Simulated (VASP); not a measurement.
# RbZrCu3Se4 (P-43m) in VASP: single point with PBEsol

Aim: the single point of RbZrCu3Se4 with PBEsol.

Everything below comes from runs of VASP 6.6.1. Logs are shortened: lines on timing, memory, paths and dates and some standing lists are left out, and cuts for length are marked.

## 1. The cell of the first run

Symmetry: P-43m, No. 215, cubic system. The conventional cell has a = 6.349 Å, b = 6.349 Å, c = 6.349 Å, α = 90.00°, β = 90.00°, γ = 90.00°. Rb (site symmetry -43m) has 4 Se at 3.00 Å within 3.9 Å. Within 3.3 Å of Zr (site symmetry -43m) lie 4 Se at 2.50 Å and 6 Cu at 3.17 Å. Within 3.5 Å of Cu (site symmetry -42m) lie 4 Se at 2.68 Å and 2 Zr at 3.17 Å. Se (site symmetry 3m) has 1 Zr at 2.50 Å and 3 Cu at 2.68 Å and 1 Rb at 3.00 Å within 3.3 Å.

## 2. Single point, PBEsol

Input file INCAR:

```
SYSTEM = RbZrCu3Se4
PREC = Accurate ; ENCUT = 520
EDIFF = 1E-6 ; ISMEAR = 0
SIGMA = 0.2 ; LREAL = .False.
LASPH = .True. ; NELM = 60
ALGO = Normal ; ISIF = 2
LWAVE = .False. ; LCHARG = .False.
GGA = PS ; NBANDS = 49
```

Input file KPOINTS:

```
regular mesh
0
Gamma
  3 3 3
  0 0 0
```

Input file POSCAR:

```
RbZrCu3Se4
1.0
    6.3489230000      0.0000000000      0.0000000000
    0.0000000000      6.3489230000      0.0000000000
    0.0000000000      0.0000000000      6.3489230000
Rb Zr Cu Se
1 1 3 4
Direct
    0.5000000000      0.5000000000      0.5000000000
    0.0000000000      0.0000000000      0.0000000000
    0.0000000000      0.5000000000      0.0000000000
    0.0000000000      0.0000000000      0.5000000000
    0.5000000000      0.0000000000      0.0000000000
    0.2274330000      0.2274330000      0.2274330000
    0.7725670000      0.7725670000      0.2274330000
    0.2274330000      0.7725670000      0.7725670000
    0.7725670000      0.2274330000      0.7725670000
```

Potentials or basis: VASP PAW PBE potentials, release 64 (Rb_sv, Zr_sv, Cu, Se).

Command:

```
> cat potpaw_PBE.64/Rb_sv/POTCAR potpaw_PBE.64/Zr_sv/POTCAR potpaw_PBE.64/Cu/POTCAR potpaw_PBE.64/Se/POTCAR > POTCAR
> mpirun -np 1 vasp_std > vasp.out
```

OUTCAR:

```text
SYSTEM = RbZrCu3Se4
   PREC = Accurate
   ENCUT = 520
   EDIFF = 1E-6
   ISMEAR = 0
   LREAL = .False.
   LASPH = .True.
   NELM = 60
   ISIF = 2
   GGA = PS

 ion  position               nearest neighbor table
   1  0.500  0.500  0.500-   6 3.00   7 3.00   8 3.00   9 3.00
   2  0.000  0.000  0.000-   6 2.50   7 2.50   8 2.50   9 2.50   4 3.17   5 3.17   3 3.17   4 3.17
                             3 3.17   5 3.17
   3  0.000  0.500  0.000-   6 2.68   7 2.68   8 2.68   9 2.68   2 3.17   2 3.17
   4  0.000  0.000  0.500-   6 2.68   7 2.68   8 2.68   9 2.68   2 3.17   2 3.17
   5  0.500  0.000  0.000-   6 2.68   7 2.68   8 2.68   9 2.68   2 3.17   2 3.17
   6  0.227  0.227  0.227-   2 2.50   3 2.68   4 2.68   5 2.68   1 3.00
   7  0.773  0.773  0.227-   2 2.50   3 2.68   4 2.68   5 2.68   1 3.00
   8  0.227  0.773  0.773-   2 2.50   3 2.68   4 2.68   5 2.68   1 3.00
   9  0.773  0.227  0.773-   2 2.50   3 2.68   4 2.68   5 2.68   1 3.00

  LATTYP: Found a simple cubic cell.
 ALAT       =     6.3489230000

  Lattice vectors:

 A1 = (   6.3489230000,   0.0000000000,   0.0000000000)
 A2 = (   0.0000000000,   6.3489230000,   0.0000000000)
 A3 = (   0.0000000000,   0.0000000000,   6.3489230000)

Analysis of symmetry for initial positions (statically):
=====================================================================
 Subroutine PRICEL returns:
 Original cell was already a primitive cell.

 Routine SETGRP: Setting up the symmetry group for a
 simple cubic supercell.

 Subroutine GETGRP returns: Found 24 space group operations
 (whereof 24 operations were pure point group operations)
 out of a pool of 48 trial point group operations.

The static configuration has the point symmetry T_d .

Analysis of symmetry for dynamics (positions and initial velocities):
=====================================================================
 Subroutine PRICEL returns:
 Original cell was already a primitive cell.

 Routine SETGRP: Setting up the symmetry group for a
 simple cubic supercell.

 Subroutine GETGRP returns: Found 24 space group operations
 (whereof 24 operations were pure point group operations)
 out of a pool of 48 trial point group operations.

The dynamic configuration has the point symmetry T_d .

 Subroutine INISYM returns: Found 24 space group operations
 (whereof 24 operations are pure point group operations),
 and found     1 'primitive' translations

[... 92 lines left out ...]
   NFREE  =      0    steps in history (QN), initial steepest desc. (CG)
   ISIF   =      2    stress and relaxation
   ISYM   =      2    0-nonsym 1-usesym 2-fastsym
   POTIM  = 0.5000    time-step for ionic-motion
   TEBEG  =    0.0;   TEEND  =   0.0 temperature during run
   PSTRESS=    0.0 pullay stress
   NELECT =      78.0000    total number of electrons
   NUPDOWN=      -1.0000    fix difference up-down
   EMIN   =  10.00;   EMAX   =-10.00  energy-range for DOS
   EFERMI =   0.00;   METHOD = LEGACY
   ISMEAR =     0;   SIGMA  =   0.20  broadening in eV -4-tet -1-fermi 0-gaus
   EFERMI_NEDOS =   21; number of points for ismear=-14 and -15
   IALGO  =     38    algorithm
   IMIX   =      4    mixing-type and parameters
     AMIX     =   0.40;   BMIX     =  1.00
     AMIX_MAG =   1.60;   BMIX_MAG =  1.00
  volume/ion in A,a.u.               =      28.44       191.89
  Fermi-wavevector in a.u.,A,eV,Ry     =   1.101724  2.081957 16.514706  1.213797
  Thomas-Fermi vector in A             =   2.238156
   LORBIT       =      0    0 simple, 1 ext, 2 COOP (PROOUT), +10 PAW based schemes
   GGA     = PS    functional components
   LHFCALC =     F    Hartree Fock is set to
   AEXX    =    0.0000 exact exchange contribution
   IVDW    =     0    specifies the selected vdW correction
   LEPSILON=     F    determine dielectric tensor
   LRPA    =     F    only Hartree local field effects (RPA)
 non-spin polarized calculation
 Gauss-broadening in eV      SIGMA  =   0.20
  energy-cutoff  :      520.00
  volume of cell :      255.92
 maximum number of plane-waves:      6931
 NGX is ok and might be reduce to    48
   NGX = 23   NGY = 23   NGZ = 23

 number of electron      78.0000096 magnetization

 Free energy of the ion-electron system (eV)
  ---------------------------------------------------
  ext. energy  EPLUGINS =         0.00000000
  ---------------------------------------------------
  free energy    TOTEN  =       -43.21847036 eV

  energy without entropy =      -43.21843159  energy(sigma->0) =      -43.21845097

 E-fermi :   2.1388     XC(G=0):  -8.5616

 val. band max:        1.5528029911   @ k =   0.3333   0.3333   0.3333
 cond. band min:       2.6071706189   @ k =   0.0000   0.0000   0.0000
 fundamental gap:      1.0543676278
 Fermi energy:         2.1388170295

 k-point     1 :       0.0000    0.0000    0.0000
  band No.  band energies     occupation
      1     -46.7475      2.00000
      2     -24.9213      2.00000
      3     -24.9213      2.00000
      4     -24.9213      2.00000
      5     -24.2745      2.00000
      6     -10.8689      2.00000
[... 197 lines left out ...]
     48       6.6694      0.00000
     49       7.3630      0.00000

------------------------ aborting loop because EDIFF is reached ----------------------------------------

  FORCE on cell =-STRESS in cart. coord.  units (eV):
  Direction    XX          YY          ZZ          XY          YZ          ZX
  --------------------------------------------------------------------------------------
  -------------------------------------------------------------------------------------
  Total       -4.4811088     -4.4811088     -4.4811088      0.0000000     -0.0000000      0.0000000
  in kB      -28.0540711    -28.0540711    -28.0540711      0.0000000     -0.0000000      0.0000000
  external PRESSURE =     -28.0540711 kB  Pullay stress =       0.0000000 kB

 VOLUME and BASIS-vectors are now :
 -----------------------------------------------------------------------------
  energy-cutoff  :      520.00
  volume of cell :      255.92
      direct lattice vectors                 reciprocal lattice vectors
     6.348923000  0.000000000  0.000000000     0.157507029  0.000000000  0.000000000
     0.000000000  6.348923000  0.000000000     0.000000000  0.157507029  0.000000000
     0.000000000  0.000000000  6.348923000     0.000000000  0.000000000  0.157507029

 POSITION                                       TOTAL-FORCE (eV/Angst)
 -----------------------------------------------------------------------------------
      3.17446      3.17446      3.17446        -0.000000     -0.000000      0.000000
      0.00000      0.00000      0.00000        -0.000000     -0.000000      0.000000
      0.00000      3.17446      0.00000        -0.000000     -0.000000      0.000000
      0.00000      0.00000      3.17446        -0.000000     -0.000000     -0.000000
      3.17446      0.00000      0.00000        -0.000000     -0.000000      0.000000
      1.44395      1.44395      1.44395        -0.294884     -0.294884     -0.294884
      4.90497      4.90497      1.44395         0.294884      0.294884     -0.294884
      1.44395      4.90497      4.90497        -0.294884      0.294884      0.294884
      4.90497      1.44395      4.90497         0.294884     -0.294884      0.294884
 -----------------------------------------------------------------------------------
    total drift:                                0.000000      0.000000      0.000000

  FREE ENERGIE OF THE ION-ELECTRON SYSTEM (eV)
  ---------------------------------------------------
  free  energy   TOTEN  =       -43.2184703598 eV

  energy  without entropy=      -43.2184315898  energy(sigma->0) =      -43.21845097
```

OSZICAR:

```text
N       E                     dE             d eps       ncg     rms          rms(c)
DAV:   1     0.818350107262E+03    0.81835E+03   -0.31421E+04   392   0.164E+03
DAV:   2     0.868796766460E+02   -0.73147E+03   -0.70051E+03   403   0.397E+02
DAV:   3    -0.346960736382E+02   -0.12158E+03   -0.11810E+03   592   0.182E+02
DAV:   4    -0.461781120725E+02   -0.11482E+02   -0.11394E+02   680   0.547E+01
DAV:   5    -0.465718073096E+02   -0.39370E+00   -0.39313E+00   680   0.938E+00    0.217E+01
DAV:   6    -0.463154379787E+02    0.25637E+00   -0.52297E+01   648   0.934E+01    0.139E+01
DAV:   7    -0.430240316935E+02    0.32914E+01   -0.14789E+01   528   0.752E+01    0.656E+00
DAV:   8    -0.433346450309E+02   -0.31061E+00   -0.40775E+00   656   0.146E+01    0.324E+00
DAV:   9    -0.432171949658E+02    0.11745E+00   -0.92843E-01   599   0.159E+01    0.856E-01
DAV:  10    -0.432191874764E+02   -0.19925E-02   -0.13118E-01   576   0.619E+00    0.490E-01
DAV:  11    -0.432186647423E+02    0.52273E-03   -0.35262E-02   592   0.324E+00    0.216E-01
DAV:  12    -0.432184329216E+02    0.23182E-03   -0.43075E-03   632   0.869E-01    0.101E-01
DAV:  13    -0.432184112004E+02    0.21721E-04   -0.71394E-04   672   0.290E-01    0.467E-02
DAV:  14    -0.432184651936E+02   -0.53993E-04   -0.41257E-04   695   0.301E-01    0.269E-02
DAV:  15    -0.432184683283E+02   -0.31347E-05   -0.14133E-04   624   0.184E-01    0.861E-03
DAV:  16    -0.432184702689E+02   -0.19406E-05   -0.16266E-05   552   0.307E-02    0.495E-03
DAV:  17    -0.432184703598E+02   -0.90862E-07   -0.25876E-06   416   0.302E-02
   1 F= -.43218470E+02 E0= -.43218451E+02  d E =-.387700E-04
```

stdout:

```text
POSCAR found type information on POSCAR RbZrCuSe
 POSCAR found :  4 types and       9 ions
 scaLAPACK will be used
 -----------------------------------------------------------------------------
|                                                                             |
|                                                                             |
|     You enforced a specific xc type in the INCAR file but a different       |
|     I HOPE YOU KNOW WHAT YOU ARE DOING!                                     |
|                                                                             |
 -----------------------------------------------------------------------------

 LDA part: xc-table for (Slater+PW92), standard interpolation
 POSCAR, INCAR and KPOINTS ok, starting setup
 FFT: planning ... GRIDC
 FFT: planning ... GRID_SOFT
 FFT: planning ... GRID
 WAVECAR not read
 entering main loop
```

Run time: 64 s. Hardware: 1 thread of AMD EPYC 7R43 (Zen 3), shared host; peak memory 0.31 GiB.

What came out:

```yaml
Free_energy: -43.2185 eV
Pressure: -2.8 GPa
Largest_force: 0.511 eV/Å
Band_gap_on_the_k_mesh: 1.05 eV, indirect (least direct gap 1.18 eV)
```

Forces on the atoms (eV/Å):
```
Rb   0.000  0.000  0.000
Zr   0.000  0.000  0.000
Cu   0.000  0.000  0.000
Cu   0.000  0.000  0.000
Cu   0.000  0.000  0.000
Se  -0.295 -0.295 -0.295
Se   0.295  0.295 -0.295
Se  -0.295  0.295  0.295
Se   0.295 -0.295  0.295
```

Caveat: the PAW data sets were made with another functional, which shifts forces and pressure a little.
